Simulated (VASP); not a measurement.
# MnHg (Pm-3m) in VASP: a series of runs, part 2 of 2

VASP 6.6.1.

## 3. Single point, r2SCAN, collinear spin, ferromagnetic start

Contents of INCAR:

```
SYSTEM = MnHg
  PREC = Accurate
  ENCUT = 400
  EDIFF = 1E-6
  ISMEAR = 1
  SIGMA = 0.15
  LREAL = .FALSE.
  LASPH = .TRUE.
  NELM = 100
  ALGO = Normal
  ISIF = 2
  LWAVE = .FALSE.
  LCHARG = .FALSE.
  ISPIN = 2
  MAGMOM = 0 4
  LORBIT = 11
  LMAXMIX = 4
  METAGGA = R2SCAN
  LMIXTAU = .TRUE.
  NBANDS = 24
  ADDGRID = .FALSE.
```

Contents of KPOINTS:

```
regular mesh
0
G
  6 6 6
  0 0 0
```

Contents of POSCAR:

```
MnHg
1.0
    3.3150000000      0.0000000000      0.0000000000
    0.0000000000      3.3150000000      0.0000000000
    0.0000000000      0.0000000000      3.3150000000
Hg Mn
1 1
Direct
   -0.0058010000      0.0109980000     -0.0122330000
    0.5154140000      0.4990250000      0.4770600000
```

Potentials or basis: VASP PAW PBE potentials, release 64 (Hg, Mn_pv).

Started as:

```
$ cat potpaw_PBE.64/Hg/POTCAR potpaw_PBE.64/Mn_pv/POTCAR > POTCAR
$ mpirun -np 1 vasp_std > vasp.out
```

OUTCAR:

```text
SYSTEM = MnHg
   PREC = Accurate
   ENCUT = 400
   EDIFF = 1E-6
   ISMEAR = 1
   LREAL = .FALSE.
   LASPH = .TRUE.
   NELM = 100
   ISIF = 2
   ISPIN = 2
   LORBIT = 11
   METAGGA = R2SCAN

 Found    112 irreducible k-points:

 Following reciprocal coordinates:
            Coordinates               Weight
  0.000000  0.000000  0.000000      1.000000
  0.166667  0.000000  0.000000      2.000000
  0.000000  0.166667  0.000000      2.000000
  0.000000  0.000000  0.166667      2.000000
  0.333333  0.000000  0.000000      2.000000
  0.000000  0.333333  0.000000      2.000000
   k-points           NKPTS =    112   k-points in BZ     NKDIM =    112   number of bands    NBANDS=     24
   number of dos      NEDOS =    301   number of ions     NIONS =      2
   total plane-waves  NPLWV =  13824
   dimension x,y,z NGX =    24 NGY =   24 NGZ =   24
   dimension x,y,z NGXF=    48 NGYF=   48 NGZF=   48
   ions per type =               1   1
   NGX,Y,Z   is equivalent  to a cutoff of  12.04, 12.04, 12.04 a.u.
   NGXF,Y,Z  is equivalent  to a cutoff of  24.07, 24.07, 24.07 a.u.
 SYSTEM =  MnHg
   PREC   = accura    normal or accurate (medium, high low for compatibility)
   ISTART =      0    job   : 0-new  1-cont  2-samecut
   ICHARG =      2    charge: 1-file 2-atom 10-const
   ISPIN  =      2    spin polarized calculation?
   LNONCOLLINEAR =      F non collinear calculations
   LSORBIT =      F    spin-orbit coupling
   LASPH  =      T    aspherical Exc in radial PAW
   ENCUT  =  400.0 eV  29.40 Ry    5.42 a.u.   5.41  5.41  5.41*2*pi/ulx,y,z
   NELM   =    100;   NELMIN=  2; NELMDL= -5     # of ELM steps
   EDIFF  = 0.1E-05   stopping-criterion for ELM
   LREAL  =      F    real-space projection
   EDIFFG = 0.1E-04   stopping-criterion for IOM
   NSW    =      0    number of steps for IOM
   IBRION =     -1    ionic relax: 0-MD 1-quasi-New 2-CG
   NFREE  =      0    steps in history (QN), initial steepest desc. (CG)
   ISIF   =      2    stress and relaxation
   ISYM   =      2    0-nonsym 1-usesym 2-fastsym
   POTIM  = 0.5000    time-step for ionic-motion
   TEBEG  =    0.0;   TEEND  =   0.0 temperature during run
   PSTRESS=    0.0 pullay stress
   NELECT =      25.0000    total number of electrons
   NUPDOWN=      -1.0000    fix difference up-down
   EMIN   =  10.00;   EMAX   =-10.00  energy-range for DOS
   EFERMI =   0.00;   METHOD = LEGACY
   ISMEAR =     1;   SIGMA  =   0.15  broadening in eV -4-tet -1-fermi 0-gaus
   EFERMI_NEDOS =   21; number of points for ismear=-14 and -15
   IALGO  =     38    algorithm
[... 27 lines left out ...]
  ---------------------------------------------------
  free energy    TOTEN  =       -64.04208266 eV

  energy without entropy =      -64.04321971  energy(sigma->0) =      -64.04246168

 E-fermi :   5.6890     XC(G=0): -12.6430

 val. band max:        5.5037384202   @ k =  -0.3333   0.3333   0.0000
 cond. band min:       5.7120268463   @ k =   0.0000   0.5000   0.5000
 fundamental gap:      0.2082884261
 Fermi energy:         5.6890121525

 spin component 1

 k-point     1 :       0.0000    0.0000    0.0000
  band No.  band energies     occupation
      1     -47.4664      1.00000
      2     -47.4658      1.00000
      3     -47.4657      1.00000
      4      -4.5938      1.00000
      5      -3.1683      1.00000
      6      -3.1642      1.00000
[... 151 lines left out ...]
     23      20.2217      0.00000
     24      24.7382      0.00000

 [... further k-points ...]

 spin component 2

 k-point     1 :       0.0000    0.0000    0.0000
  band No.  band energies     occupation
      1     -41.7085      1.00000
      2     -41.7078      1.00000
      3     -41.7073      1.00000
      4      -4.5292      1.00000
      5      -3.1276      1.00000
      6      -3.1247      1.00000
[... 151 lines left out ...]
     23      21.0999      0.00000
     24      25.8912      0.00000

 [... further k-points ...]
[... 5 lines left out ...]
  --------------------------------------------------------------------------------------
  -------------------------------------------------------------------------------------
  Total        0.2945904      0.3284603      0.3307436     -0.0441198      0.0215933     -0.0431194
  in kB       12.9562293     14.4458428     14.5462618     -1.9404101      0.9496816     -1.8964125
  external PRESSURE =      13.9827780 kB  Pullay stress =       0.0000000 kB

 VOLUME and BASIS-vectors are now :
 -----------------------------------------------------------------------------
  energy-cutoff  :      400.00
  volume of cell :       36.43
      direct lattice vectors                 reciprocal lattice vectors
     3.315000000  0.000000000  0.000000000     0.301659125  0.000000000  0.000000000
     0.000000000  3.315000000  0.000000000     0.000000000  0.301659125  0.000000000
     0.000000000  0.000000000  3.315000000     0.000000000  0.000000000  0.301659125

 POSITION                                       TOTAL-FORCE (eV/Angst)
 -----------------------------------------------------------------------------------
      3.29577      0.03646      3.27445         0.241476     -0.144699     -0.132628
      1.70860      1.65427      1.58145        -0.241476      0.144699      0.132628
 -----------------------------------------------------------------------------------
    total drift:                                0.014797      0.004037      0.010029

  FREE ENERGIE OF THE ION-ELECTRON SYSTEM (eV)
  ---------------------------------------------------
  free  energy   TOTEN  =       -64.0420826639 eV

  energy  without entropy=      -64.0432197086  energy(sigma->0) =      -64.04246168

 total charge

# of ion       s       p       d       tot
------------------------------------------
    1        0.836   0.557   9.235  10.627
    2        0.275   6.186   4.908  11.369
--------------------------------------------------
tot          1.111   6.743  14.142  21.997

 magnetization (x)

# of ion       s       p       d       tot
------------------------------------------
    1       -0.041  -0.073   0.058  -0.056
    2        0.039   0.027   4.099   4.165
--------------------------------------------------
tot         -0.001  -0.046   4.156   4.109
```

Run time: 5.1 min. Hardware: 1 thread of Intel Xeon Platinum 8259CL at 2.50GHz (Skylake/Cascade Lake), shared host; peak memory 0.23 GiB.

These settings aren't checked as converged: the numbers below hold their error.

Results:

```yaml
Free_energy: -64.0421 eV
Pressure: 1.4 GPa
Largest_force: 0.311 eV/Å
Band_gap_on_the_k_mesh: none (metal or under the smearing width)
Net_moment: 4.25 μB per cell
Site_moments: Hg -0.06; Mn +4.17 μB
Valence_electrons_inside_the_program's_atomic_spheres: Hg 10.63; Mn 11.37
```

Caveat: the PAW data sets were made with another functional, which shifts forces and pressure a little.

## 4. Single point, r2SCAN, collinear spin, ferromagnetic start

INCAR: that of step 3 with these lines changed.

```diff
@@ -2,3 +2,3 @@
   PREC = Accurate
-  ENCUT = 400
+  ENCUT = 200
   EDIFF = 1E-6
```

Contents of KPOINTS:

```
regular mesh
0
G
  9 9 9
  0 0 0
```

Contents of POSCAR:

```
MnHg
1.0
    3.3150000000      0.0000000000      0.0000000000
    0.0000000000      3.3150000000      0.0000000000
    0.0000000000      0.0000000000      3.3150000000
Hg Mn
1 1
Direct
    0.0000000000      0.0000000000      0.0000000000
    0.5000000000      0.5000000000      0.5000000000
```

Started as:

```
$ cat potpaw_PBE.64/Hg/POTCAR potpaw_PBE.64/Mn_pv/POTCAR > POTCAR
$ mpirun -np 1 vasp_std > vasp.out
```

Run time: 38 s. Hardware: 1 thread of Intel Xeon Platinum 8259CL at 2.50GHz (Skylake/Cascade Lake), shared host; peak memory 0.13 GiB.

The run converged, but a check on its numbers failed (symmetry, net force, bounds or a known fault of this set-up), so they aren't taken as properties of the crystal.

Caveat: the cutoff lies under the usual one of these potentials, so the numbers hold a large basis-set error; the pressure on the cell as given is tens of GPa; the PAW data sets were made with another functional, which shifts forces and pressure a little.

## 5. The reference run

An earlier run on the cell as given: functional PBE; potentials or basis VASP PAW PBE potentials, release 64 (Hg, Mn_pv); cutoff 520 eV; k mesh 8 × 8 × 8; occupations fermi-dirac, width 0.05 eV; collinear spin, ferromagnetic start; starting moments [0.0, 4.0] μB.

- Pressure: 1.0 GPa
- Band gap on the k mesh: none (metal or under the smearing width)
- Net moment: 3.91 μB per cell
- Site moments: Hg -0.06; Mn +3.83 μB
- Valence electrons inside the program's atomic spheres: Hg 10.59; Mn 11.40
